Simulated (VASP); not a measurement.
Level of theory: LDA (Ceperley-Alder, Perdew-Zunger), VASP's LDA PAW potentials (set 64) (plane waves; VASP). For the first row: Settings: 520 eV cut-off, 7×7×7 Γ-centred mesh, Gaussian smearing of 0.050 eV, potentials K_sv Br.

```json
[
 {"system": "KBr (rock salt)", "energy (eV/atom)": "-3.4173"},
 {"system": "K atom", "energy (eV/atom)": "-0.1512"},
 {"system": "Br atom", "energy (eV/atom)": "-0.1567"}
]
```

Atoms are spin-polarised in a large box without symmetry, with the spin fixed by Hund's rule, and may not be in the lowest state of each functional; no zero-point energy is added.

Q: What is the cohesive energy per atom of KBr?

A: The references average (1×(-0.1512) + 1×(-0.1567))/2 = -0.1540 eV, so the cohesive energy is -0.1540 − (-3.4173) = 3.263 eV/atom. Measured: 3.102 eV/atom at 0 K (as given by Klaus Doll et al., Physical review. B, Condensed matter (1998), arXiv:cond-mat/9801031; zero-point energy (Debye) added).
